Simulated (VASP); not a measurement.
# KVF3 (Pm-3m) in VASP: single point with PBEsol

Aim: the single point of KVF3 with PBEsol.

Everything below comes from runs of VASP 6.6.1. Logs are shortened: lines on timing, memory, paths and dates and some standing lists are left out, and cuts for length are marked.

### 1 The structure

Symmetry: Pm-3m, No. 221, cubic system. Conventional cell: a = 4.290 Å, b = 4.290 Å, c = 4.290 Å, α = 90.00°, β = 90.00°, γ = 90.00°. K (site symmetry m-3m) has 12 F at 3.03 Å as nearest neighbours. Around V (site symmetry m-3m) lie 6 F at 2.15 Å. F (site symmetry 4/mmm) is surrounded by 2 V at 2.15 Å.

### 2 Single point, PBEsol, collinear spin, typed start

INCAR

```
  ALGO = Normal
  EDIFF = 1E-6
  ENCUT = 520
  GGA = PS
  ISIF = 2
  ISMEAR = 1
  ISPIN = 2
  LASPH = T
  LCHARG = T
  LELF = T
  LMAXMIX = 4
  LORBIT = 11
  LREAL = F
  LVHAR = T
  LWAVE = F
  MAGMOM = 0 1.5 0 0 0
  NBANDS = 34
  NELM = 150
  PREC = Accurate
  SIGMA = 0.0788
```

KPOINTS

```
k-points
0
Gamma
  6 6 6
```

POSCAR

```
KVF3
1.0
    4.2900386269      0.0000000000      0.0000000000
    0.0000000000      4.2900386269      0.0000000000
    0.0000000000      0.0000000000      4.2900386269
K V F
1 1 3
Direct
    0.0000000000      0.0000000000      0.0000000000
    0.5000000000      0.5000000000      0.5000000000
    0.5000000000      0.5000000000      0.0000000000
    0.0000000000      0.5000000000      0.5000000000
    0.5000000000      0.0000000000      0.5000000000
```

Potentials or basis: VASP PAW PBE potentials, release 64 (K_sv, V_sv, F).

Command:

```sh
$ cat potpaw_PBE.64/K_sv/POTCAR potpaw_PBE.64/V_sv/POTCAR potpaw_PBE.64/F/POTCAR > POTCAR
$ mpirun -np 1 vasp_std > vasp.out
```

OUTCAR:

```text
EDIFF = 1E-6
   ENCUT = 520
   GGA = PS
   ISIF = 2
   ISMEAR = 1
   ISPIN = 2
   LASPH = T
   LORBIT = 11
   LREAL = F
   NELM = 150
   PREC = Accurate

 ion  position               nearest neighbor table
   1  0.000  0.000  0.000-
   2  0.500  0.500  0.500-   3 2.15   4 2.15   5 2.15   3 2.15   5 2.15   4 2.15
   3  0.500  0.500  0.000-   2 2.15   2 2.15
   4  0.000  0.500  0.500-   2 2.15   2 2.15
   5  0.500  0.000  0.500-   2 2.15   2 2.15

  LATTYP: Found a simple cubic cell.
 ALAT       =     4.2900386269

  Lattice vectors:

 A1 = (   4.2900386269,   0.0000000000,   0.0000000000)
 A2 = (   0.0000000000,   4.2900386269,   0.0000000000)
 A3 = (   0.0000000000,   0.0000000000,   4.2900386269)

Analysis of symmetry for initial positions (statically):
=====================================================================
 Subroutine PRICEL returns:
 Original cell was already a primitive cell.

 Routine SETGRP: Setting up the symmetry group for a
 simple cubic supercell.

 Subroutine GETGRP returns: Found 48 space group operations
 (whereof 48 operations were pure point group operations)
 out of a pool of 48 trial point group operations.

The static configuration has the point symmetry O_h .

Analysis of symmetry for dynamics (positions and initial velocities):
=====================================================================
 Subroutine PRICEL returns:
 Original cell was already a primitive cell.

 Routine SETGRP: Setting up the symmetry group for a
 simple cubic supercell.

 Subroutine GETGRP returns: Found 48 space group operations
 (whereof 48 operations were pure point group operations)
 out of a pool of 48 trial point group operations.

The dynamic configuration has the point symmetry O_h .

Analysis of structural, dynamic, and magnetic symmetry:
=====================================================================
 Subroutine PRICEL returns:
 Original cell was already a primitive cell.

 Routine SETGRP: Setting up the symmetry group for a
 simple cubic supercell.

 Subroutine GETGRP returns: Found 48 space group operations
 (whereof 48 operations were pure point group operations)
 out of a pool of 48 trial point group operations.

The overall configuration has the point symmetry O_h .

 Subroutine INISYM returns: Found 48 space group operations
 (whereof 48 operations are pure point group operations),
 and found     1 'primitive' translations

----------------------------------------------------------------------------------------

                                     Primitive cell

  volume of cell :      78.9557

  direct lattice vectors                    reciprocal lattice vectors
     4.290038627  0.000000000  0.000000000     0.233098134  0.000000000  0.000000000
     0.000000000  4.290038627  0.000000000     0.000000000  0.233098134  0.000000000
     0.000000000  0.000000000  4.290038627     0.000000000  0.000000000  0.233098134

  length of vectors
     4.290038627  4.290038627  4.290038627     0.233098134  0.233098134  0.233098134

  position of ions in fractional coordinates (direct lattice)
     0.000000000  0.000000000  0.000000000
     0.500000000  0.500000000  0.500000000
     0.500000000  0.500000000  0.000000000
     0.000000000  0.500000000  0.500000000
     0.500000000  0.000000000  0.500000000

  ion indices of the primitive-cell ions
   primitive index   ion index
                 1           1
                 2           2
                 3           3
                 4           4
                 5           5

----------------------------------------------------------------------------------------

 KPOINTS: k-points

Automatic generation of k-mesh.
 Grid dimensions read from file:
 generate k-points for:    6    6    6

 Generating k-lattice:

  Cartesian coordinates                     Fractional coordinates (reciprocal lattice)
     0.038849689  0.000000000  0.000000000     0.166666667  0.000000000  0.000000000
     0.000000000  0.038849689  0.000000000     0.000000000  0.166666667  0.000000000
     0.000000000  0.000000000  0.038849689     0.000000000  0.000000000  0.166666667

  Length of vectors
     0.038849689  0.038849689  0.038849689

  Shift w.r.t. Gamma in fractional coordinates (k-lattice)
     0.000000000  0.000000000  0.000000000

 Subroutine IBZKPT returns following result:
 ===========================================

 Found     20 irreducible k-points:

 Following reciprocal coordinates:
            Coordinates               Weight
  0.000000  0.000000  0.000000      1.000000
  0.166667  0.000000  0.000000      6.000000
  0.333333  0.000000  0.000000      6.000000
  0.500000  0.000000  0.000000      3.000000
  0.166667  0.166667  0.000000     12.000000
  0.333333  0.166667  0.000000     24.000000
[... 12 lines left out ...]
  0.500000  0.500000  0.333333      6.000000
  0.500000  0.500000  0.500000      1.000000
   k-points           NKPTS =     20   k-points in BZ     NKDIM =     20   number of bands    NBANDS=     34
   number of dos      NEDOS =    301   number of ions     NIONS =      5
   total plane-waves  NPLWV =  32768
   dimension x,y,z NGX =    32 NGY =   32 NGZ =   32
   dimension x,y,z NGXF=    64 NGYF=   64 NGZF=   64
   ions per type =               1   1   3
   NGX,Y,Z   is equivalent  to a cutoff of  12.40, 12.40, 12.40 a.u.
   NGXF,Y,Z  is equivalent  to a cutoff of  24.80, 24.80, 24.80 a.u.
 SYSTEM =  unknown system
   PREC   = accura    normal or accurate (medium, high low for compatibility)
   ISTART =      0    job   : 0-new  1-cont  2-samecut
   ICHARG =      2    charge: 1-file 2-atom 10-const
   ISPIN  =      2    spin polarized calculation?
   LNONCOLLINEAR =      F non collinear calculations
   LSORBIT =      F    spin-orbit coupling
   LASPH  =      T    aspherical Exc in radial PAW
   ENCUT  =  520.0 eV  38.22 Ry    6.18 a.u.   7.98  7.98  7.98*2*pi/ulx,y,z
   NELM   =    150;   NELMIN=  2; NELMDL= -5     # of ELM steps
   EDIFF  = 0.1E-05   stopping-criterion for ELM
   LREAL  =      F    real-space projection
   EDIFFG = 0.1E-04   stopping-criterion for IOM
   NSW    =      0    number of steps for IOM
   IBRION =     -1    ionic relax: 0-MD 1-quasi-New 2-CG
   NFREE  =      0    steps in history (QN), initial steepest desc. (CG)
   ISIF   =      2    stress and relaxation
   ISYM   =      2    0-nonsym 1-usesym 2-fastsym
   POTIM  = 0.5000    time-step for ionic-motion
   TEBEG  =    0.0;   TEEND  =   0.0 temperature during run
   PSTRESS=    0.0 pullay stress
   NELECT =      43.0000    total number of electrons
   NUPDOWN=      -1.0000    fix difference up-down
   EMIN   =  10.00;   EMAX   =-10.00  energy-range for DOS
   EFERMI =   0.00;   METHOD = LEGACY
   ISMEAR =     1;   SIGMA  =   0.08  broadening in eV -4-tet -1-fermi 0-gaus
   EFERMI_NEDOS =   21; number of points for ismear=-14 and -15
   IALGO  =     38    algorithm
   IMIX   =      4    mixing-type and parameters
     AMIX     =   0.40;   BMIX     =  1.00
     AMIX_MAG =   1.60;   BMIX_MAG =  1.00
  volume/ion in A,a.u.               =      15.79       106.56
  Fermi-wavevector in a.u.,A,eV,Ry     =   1.336913  2.526399 24.318184  1.787336
  Thomas-Fermi vector in A             =   2.465503
   LORBIT       =     11    0 simple, 1 ext, 2 COOP (PROOUT), +10 PAW based schemes
   GGA     = PS    functional components
   LHFCALC =     F    Hartree Fock is set to
   AEXX    =    0.0000 exact exchange contribution
   IVDW    =     0    specifies the selected vdW correction
   LEPSILON=     F    determine dielectric tensor
   LRPA    =     F    only Hartree local field effects (RPA)
 spin polarized calculation
 Methfessel and Paxton  Order N= 1 SIGMA  =   0.08
  energy-cutoff  :      520.00
  volume of cell :       78.96
 maximum number of plane-waves:      2176
 NGX is ok and might be reduce to    32
   NGX = 15   NGY = 15   NGZ = 15

 number of electron      42.9999952 magnetization       3.0000374

 Free energy of the ion-electron system (eV)
  ---------------------------------------------------
  ext. energy  EPLUGINS =         0.00000000
  ---------------------------------------------------
  free energy    TOTEN  =       -29.35763143 eV

  energy without entropy =      -29.35810686  energy(sigma->0) =      -29.35778991

 E-fermi :   3.5424     XC(G=0):  -9.3536

 val. band max:        3.4910523990   @ k =   0.5000   0.5000   0.5000
 cond. band min:       4.0494731750   @ k =   0.0000   0.0000   0.0000
 fundamental gap:      0.5584207760
 Fermi energy:         3.5423988539

 spin component 1

 k-point     1 :       0.0000    0.0000    0.0000
  band No.  band energies     occupation
      1     -61.5391      1.00000
      2     -35.5507      1.00000
      3     -35.5506      1.00000
      4     -35.5505      1.00000
      5     -27.8170      1.00000
      6     -21.5205      1.00000
[... 25 lines left out ...]
     32      11.4432      0.00000
     33      12.6740      0.00000

 k-point     2 :       0.1667    0.0000    0.0000
  band No.  band energies     occupation
      1     -61.5390      1.00000
      2     -35.5549      1.00000
      3     -35.5505      1.00000
      4     -35.5504      1.00000
      5     -27.8149      1.00000
      6     -21.4957      1.00000
[... 25 lines left out ...]
     32      11.0142      0.00000
     33      12.9512      0.00000
[... 610 lines left out ...]
     32      11.2219      0.00000
     33      11.3224      0.00000

 k-point    20 :       0.5000    0.5000    0.5000
  band No.  band energies     occupation
      1     -61.5385      1.00000
      2     -35.5668      1.00000
      3     -35.5667      1.00000
      4     -35.5666      1.00000
      5     -27.7972      1.00000
      6     -21.1734      1.00000
[... 25 lines left out ...]
     32      11.3516      0.00000
     33      11.4922      0.00000
 Fermi energy:         3.5423988539

 spin component 2

 k-point     1 :       0.0000    0.0000    0.0000
  band No.  band energies     occupation
      1     -58.9207      1.00000
      2     -32.9612      1.00000
      3     -32.9612      1.00000
      4     -32.9612      1.00000
      5     -27.8147      1.00000
      6     -21.4649      1.00000
[... 25 lines left out ...]
     32      12.5941      0.00000
     33      13.1707      0.00000

 k-point     2 :       0.1667    0.0000    0.0000
  band No.  band energies     occupation
      1     -58.9207      1.00000
      2     -32.9678      1.00000
      3     -32.9611      1.00000
      4     -32.9611      1.00000
      5     -27.8126      1.00000
      6     -21.4403      1.00000
[... 25 lines left out ...]
     32      11.8329      0.00000
     33      13.4462      0.00000
[... 610 lines left out ...]
     32      11.4129      0.00000
     33      11.4129      0.00000

 k-point    20 :       0.5000    0.5000    0.5000
  band No.  band energies     occupation
      1     -58.9200      1.00000
      2     -32.9866      1.00000
      3     -32.9866      1.00000
      4     -32.9865      1.00000
      5     -27.7951      1.00000
      6     -21.1170      1.00000
[... 25 lines left out ...]
     32      11.6864      0.00000
     33      11.6864      0.00000
 [bands above 33 left out]

------------------------ aborting loop because EDIFF is reached ----------------------------------------

  FORCE on cell =-STRESS in cart. coord.  units (eV):
  Direction    XX          YY          ZZ          XY          YZ          ZX
  --------------------------------------------------------------------------------------
  -------------------------------------------------------------------------------------
  Total       -3.7174445     -3.7174445     -3.7174445     -0.0000000      0.0000000     -0.0000000
  in kB      -75.4347527    -75.4347527    -75.4347527     -0.0000000      0.0000000     -0.0000000
  external PRESSURE =     -75.4347527 kB  Pullay stress =       0.0000000 kB

 VOLUME and BASIS-vectors are now :
 -----------------------------------------------------------------------------
  energy-cutoff  :      520.00
  volume of cell :       78.96
      direct lattice vectors                 reciprocal lattice vectors
     4.290038627  0.000000000  0.000000000     0.233098134  0.000000000  0.000000000
     0.000000000  4.290038627  0.000000000     0.000000000  0.233098134  0.000000000
     0.000000000  0.000000000  4.290038627     0.000000000  0.000000000  0.233098134

 POSITION                                       TOTAL-FORCE (eV/Angst)
 -----------------------------------------------------------------------------------
      0.00000      0.00000      0.00000         0.000000      0.000000      0.000000
      2.14502      2.14502      2.14502         0.000000      0.000000      0.000000
      2.14502      2.14502      0.00000         0.000000      0.000000      0.000000
      0.00000      2.14502      2.14502         0.000000      0.000000      0.000000
      2.14502      0.00000      2.14502         0.000000      0.000000      0.000000
 -----------------------------------------------------------------------------------
    total drift:                                0.000000     -0.000000     -0.000000

  FREE ENERGIE OF THE ION-ELECTRON SYSTEM (eV)
  ---------------------------------------------------
  free  energy   TOTEN  =       -29.3576314308 eV

  energy  without entropy=      -29.3581068606  energy(sigma->0) =      -29.35778991

 total charge

# of ion       s       p       d       tot
------------------------------------------
    1        1.950   5.565   0.017   7.532
    2        2.117   6.088   3.068  11.273
    3        1.726   4.343   0.000   6.069
    4        1.726   4.343   0.000   6.069
    5        1.726   4.343   0.000   6.069
--------------------------------------------------
tot          9.244  24.683   3.084  37.012

 magnetization (x)

# of ion       s       p       d       tot
------------------------------------------
    1       -0.000   0.000   0.002   0.002
    2        0.012   0.011   2.644   2.667
    3       -0.001   0.015   0.000   0.014
    4       -0.001   0.015   0.000   0.014
    5       -0.001   0.015   0.000   0.014
--------------------------------------------------
tot          0.009   0.056   2.646   2.711
```

Wall time 71 s (1 thread of Intel Xeon 6975P-C, shared host); peak memory 0.25 GiB.

Results:

| Item | Value |
| --- | --- |
| Free energy | -29.3576 eV |
| Pressure | -7.5 GPa |
| Band gap on the k mesh | 0.56 eV, indirect (least direct gap 0.87 eV) |
| Net moment | 3.00 μB per cell |
| Site moments | K +0.00; V +2.67; F +0.01 μB |
| Valence electrons inside the program's atomic spheres | K 7.53; V 11.27; F 6.07 |

Caveat: the PAW data sets were made with another functional, which shifts forces and pressure a little. A k mesh can miss the band edges.
